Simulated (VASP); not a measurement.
# ScCo (P1) in VASP: single point with r2SCAN+D3(BJ)

Aim: the single point of ScCo with r2SCAN+D3(BJ).

Everything below comes from runs of VASP 6.6.1. Logs are shortened: lines on timing, memory, paths and dates and some standing lists are left out, and cuts for length are marked.

**1. The structure**

The typed cell holds 2 atoms: a = 3.145 Å, b = 3.145 Å, c = 3.145 Å, α = 90.00°, β = 90.00°, γ = 90.00°.

**2. Single point, r2SCAN+D3(BJ), collinear spin, typed start**

POSCAR

```
ScCo
1.0
    3.1450000000      0.0000000000      0.0000000000
    0.0000000000      3.1450000000      0.0000000000
    0.0000000000      0.0000000000      3.1450000000
Sc Co
1 1
Direct
    0.4762100000      0.4156100000      0.5247300000
    0.0161800000      0.0123100000      0.0250100000
```

INCAR.step1

```
  ALGO = Normal
  EDIFF = 1E-4
  ENCUT = 520
  GGA = PE
  ISMEAR = 1
  ISPIN = 2
  LASPH = T
  LCHARG = F
  LMAXMIX = 4
  LREAL = F
  LWAVE = T
  MAGMOM = 0 1.8
  NBANDS = 21
  NELM = 150
  PREC = Accurate
  SIGMA = 0.02
```

INCAR.step2

```
  ALGO = Normal
  EDIFF = 1E-6
  ENCUT = 520
  ISIF = 2
  ISMEAR = 1
  ISPIN = 2
  ISTART = 1
  IVDW = 12
  LASPH = T
  LCHARG = T
  LELF = T
  LMAXMIX = 4
  LMIXTAU = T
  LORBIT = 11
  LREAL = F
  LVHAR = T
  LWAVE = F
  MAGMOM = 0 1.8
  METAGGA = R2SCAN
  NBANDS = 21
  NELM = 150
  PREC = Accurate
  SIGMA = 0.02
  VDW_A1 = 0.49484001
  VDW_A2 = 5.73083694
  VDW_S6 = 1.0
  VDW_S8 = 0.78981345
```

KPOINTS

```
k-points
0
Gamma
  4 4 4
```

Potentials or basis: VASP PAW PBE potentials, release 64 (Sc_sv, Co).

The run is started by

```console
cat potpaw_PBE.64/Sc_sv/POTCAR potpaw_PBE.64/Co/POTCAR > POTCAR
cp INCAR.step1 INCAR
mpirun -np 1 vasp_std > vasp.out
cp INCAR.step2 INCAR
mpirun -np 1 vasp_std > vasp.out
```

OUTCAR:

```text
EDIFF = 1E-6
   ENCUT = 520
   ISIF = 2
   ISMEAR = 1
   ISPIN = 2
   ISTART = 1
   IVDW = 12
   LASPH = T
   LORBIT = 11
   LREAL = F
   METAGGA = R2SCAN
   NELM = 150
   PREC = Accurate
 IVDW          = 12

 ion  position               nearest neighbor table
   1  0.476  0.416  0.525-   2 2.48   2 2.49   2 2.64   2 2.64   2 2.84   2 2.84   2 2.98   2 2.98

   2  0.016  0.012  0.025-   1 2.48   1 2.49   1 2.64   1 2.64   1 2.84   1 2.84   1 2.98   1 2.98

  LATTYP: Found a simple cubic cell.
 ALAT       =     3.1450000000

  Lattice vectors:

 A1 = (   3.1450000000,   0.0000000000,   0.0000000000)
 A2 = (   0.0000000000,   3.1450000000,   0.0000000000)
 A3 = (   0.0000000000,   0.0000000000,   3.1450000000)

Analysis of symmetry for initial positions (statically):
=====================================================================
 Subroutine PRICEL returns:
 Original cell was already a primitive cell.

 Routine SETGRP: Setting up the symmetry group for a
 simple cubic supercell.

 Subroutine GETGRP returns: Found  1 space group operations
 (whereof  1 operations were pure point group operations)
 out of a pool of 48 trial point group operations.

The static configuration has the point symmetry C_1 .

Analysis of symmetry for dynamics (positions and initial velocities):
=====================================================================
 Subroutine PRICEL returns:
 Original cell was already a primitive cell.

 Routine SETGRP: Setting up the symmetry group for a
 simple cubic supercell.

 Subroutine GETGRP returns: Found  1 space group operations
 (whereof  1 operations were pure point group operations)
 out of a pool of 48 trial point group operations.

The dynamic configuration has the point symmetry C_1 .

Analysis of structural, dynamic, and magnetic symmetry:
=====================================================================
 Subroutine PRICEL returns:
 Original cell was already a primitive cell.

 Routine SETGRP: Setting up the symmetry group for a
 simple cubic supercell.

 Subroutine GETGRP returns: Found  1 space group operations
 (whereof  1 operations were pure point group operations)
 out of a pool of 48 trial point group operations.

The overall configuration has the point symmetry C_1 .

 Subroutine INISYM returns: Found  1 space group operations
 (whereof  1 operations are pure point group operations),
 and found     1 'primitive' translations

[... 115 lines left out ...]
  volume/ion in A,a.u.               =      15.55       104.96
  Fermi-wavevector in a.u.,A,eV,Ry     =   1.412963  2.670113 27.163555  1.996465
  Thomas-Fermi vector in A             =   2.534658
   LORBIT       =     11    0 simple, 1 ext, 2 COOP (PROOUT), +10 PAW based schemes
   METAGGA = R2SCAN    functional components
   LHFCALC =     F    Hartree Fock is set to
   AEXX    =    0.0000 exact exchange contribution
   IVDW    =    12    specifies the selected vdW correction
   LEPSILON=     F    determine dielectric tensor
   LRPA    =     F    only Hartree local field effects (RPA)
 spin polarized calculation
 Methfessel and Paxton  Order N= 1 SIGMA  =   0.02
  energy-cutoff  :      520.00
  volume of cell :       31.11
 maximum number of plane-waves:       856
   NGX = 11   NGY = 11   NGZ = 11

 number of electron      20.0000000 magnetization       0.5296326

 Free energy of the ion-electron system (eV)
  ---------------------------------------------------
  ext. energy  EPLUGINS =         0.00000000
  ---------------------------------------------------
  free energy    TOTEN  =       -24.85557614 eV

  energy without entropy =      -24.85558480  energy(sigma->0) =      -24.85557903

 E-fermi :   6.0753     XC(G=0): -12.5304

 val. band max:        6.0582691957   @ k =   0.5000   0.2500   0.5000
 cond. band min:       6.0753653777   @ k =   0.5000   0.0000   0.2500
 fundamental gap:      0.0170961820
 Fermi energy:         6.0753264420

 spin component 1

 k-point     1 :       0.0000    0.0000    0.0000
  band No.  band energies     occupation
      1     -44.0546      1.00000
      2     -21.6345      1.00000
      3     -21.6046      1.00000
      4     -21.5898      1.00000
      5      -0.0289      1.00000
      6       2.8946      1.00000
[... 565 lines left out ...]
     20      22.0989      0.00000
     21      22.6083      0.00000

 [... further k-points ...]

 spin component 2

 k-point     1 :       0.0000    0.0000    0.0000
  band No.  band energies     occupation
      1     -44.4359      1.00000
      2     -22.0032      1.00000
      3     -21.9776      1.00000
      4     -21.9768      1.00000
      5      -0.7465      1.00000
      6       4.1809      1.00000
[... 565 lines left out ...]
     20      21.7235      0.00000
     21      22.6973      0.00000

 [... further k-points ...]

------------------------ aborting loop because EDIFF is reached ----------------------------------------

 Edisp (eV)   -0.41351

 E8    (eV) :    -0.1542

  FORCE on cell =-STRESS in cart. coord.  units (eV):
  Direction    XX          YY          ZZ          XY          YZ          ZX
  --------------------------------------------------------------------------------------
  -------------------------------------------------------------------------------------
  Total       0.79617     0.32914     0.61785     0.16774     0.00235    -0.00450
  in kB      41.00658    16.95228    31.82207     8.63926     0.12083    -0.23185
  external pressure =       29.93 kB  Pullay stress =        0.00 kB

 VOLUME and BASIS-vectors are now :
 -----------------------------------------------------------------------------
  energy-cutoff  :      520.00
  volume of cell :       31.11
      direct lattice vectors                 reciprocal lattice vectors
     3.145000000  0.000000000  0.000000000     0.317965024  0.000000000  0.000000000
     0.000000000  3.145000000  0.000000000     0.000000000  0.317965024  0.000000000
     0.000000000  0.000000000  3.145000000     0.000000000  0.000000000  0.317965024

 POSITION                                       TOTAL-FORCE (eV/Angst)
 -----------------------------------------------------------------------------------
      1.49768      1.30709      1.65028         0.668668      1.383646      0.003389
      0.05089      0.03871      0.07866        -0.668668     -1.383646     -0.003389
 -----------------------------------------------------------------------------------
    total drift:                               -0.000733      0.000030      0.001589

  FREE ENERGIE OF THE ION-ELECTRON SYSTEM (eV)
  ---------------------------------------------------
  free  energy   TOTEN  =       -25.2690898995 eV

  energy  without entropy=      -25.2690985612  energy(sigma->0) =      -25.26909279

 total charge

# of ion       s       p       d       tot
------------------------------------------
    1        2.277   6.186   1.146   9.609
    2        0.555   0.335   7.359   8.249
--------------------------------------------------
tot          2.832   6.521   8.505  17.858

 magnetization (x)

# of ion       s       p       d       tot
------------------------------------------
    1       -0.027  -0.051  -0.357  -0.435
    2        0.045  -0.090   1.296   1.251
--------------------------------------------------
tot          0.018  -0.141   0.938   0.816
```

Run time: 4.8 min. Hardware: 1 thread of Intel Xeon Platinum 8259CL at 2.50GHz (Skylake/Cascade Lake), shared host; peak memory 0.18 GiB.

What came out:

* Free energy: -25.2691 eV
* Pressure: 3.0 GPa
* Largest force: 1.537 eV/Å
* Band gap on the k mesh: none (metal or under the smearing width)
* Net moment: 0.53 μB per cell
* Site moments: Sc -0.43; Co +1.25 μB
* Valence electrons inside the program's atomic spheres: Sc 9.61; Co 8.25
* Dispersion energy per atom: -0.207 eV

Forces on the atoms (eV/Å):
```
Sc   0.669  1.384  0.003
Co  -0.669 -1.384 -0.003
```

Levels at points of the mesh, in eV from the Fermi level:
Spin up:
```
           k point  band 6  band 7  band 8  band 9  band 10  band 11  band 12  band 13  band 14  band 15
(0.00, 0.00, 0.00)   -3.18   -2.97   -1.22   -1.02    -1.02     1.97     2.43     5.12     5.16     5.32
(0.50, 0.00, 0.00)   -2.60   -1.97   -1.39   -1.33    -0.99    -0.35     2.11     3.14     3.34     5.18
(0.00, 0.50, 0.00)   -2.66   -2.01   -1.26   -1.25    -1.02    -0.35     2.03     3.11     3.12     5.13
(0.00, 0.00, 0.50)   -2.58   -2.04   -1.46   -1.30    -0.98    -0.34     2.13     3.17     3.40     5.15
(0.50, 0.50, 0.00)   -2.61   -1.75   -1.67   -1.26    -0.09     1.69     1.91     3.46     4.62     4.73
(0.00, 0.50, 0.50)   -2.61   -1.69   -1.67   -1.25    -0.11     1.59     1.96     3.34     4.59     4.65
(0.50, 0.00, 0.50)   -2.51   -1.56   -1.54   -1.27    -0.26     1.71     1.88     2.93     4.43     4.46
(0.50, 0.50, 0.50)   -1.82   -1.80   -1.25   -1.22    -0.25    -0.18    -0.11     6.01     6.02     6.06
```
Spin down:
```
           k point  band 8  band 9  band 10  band 11  band 12  band 13
(0.00, 0.00, 0.00)   -0.43   -0.15    -0.15     2.55     3.21     4.83
(0.50, 0.00, 0.00)   -0.55   -0.26    -0.15     1.73     2.20     2.85
(0.00, 0.50, 0.00)   -0.43   -0.30    -0.17     1.80     2.18     2.69
(0.00, 0.00, 0.50)   -0.54   -0.28    -0.14     1.72     2.15     2.94
(0.50, 0.50, 0.00)   -1.05    0.90     1.05     1.98     2.29     3.34
(0.00, 0.50, 0.50)   -1.04    0.93     1.04     1.95     2.31     3.20
(0.50, 0.00, 0.50)   -0.88    1.07     1.08     1.93     2.00     2.75
(0.50, 0.50, 0.50)   -0.84   -0.66    -0.64     1.96     2.01     5.63
```

Caveat: the k mesh is coarse (spacing up to 0.50 Å⁻¹), so the values aren't converged; the PAW data sets were made with another functional, which shifts forces and pressure a little; pairwise dispersion overbinds metals, which lowers pressure and volume.
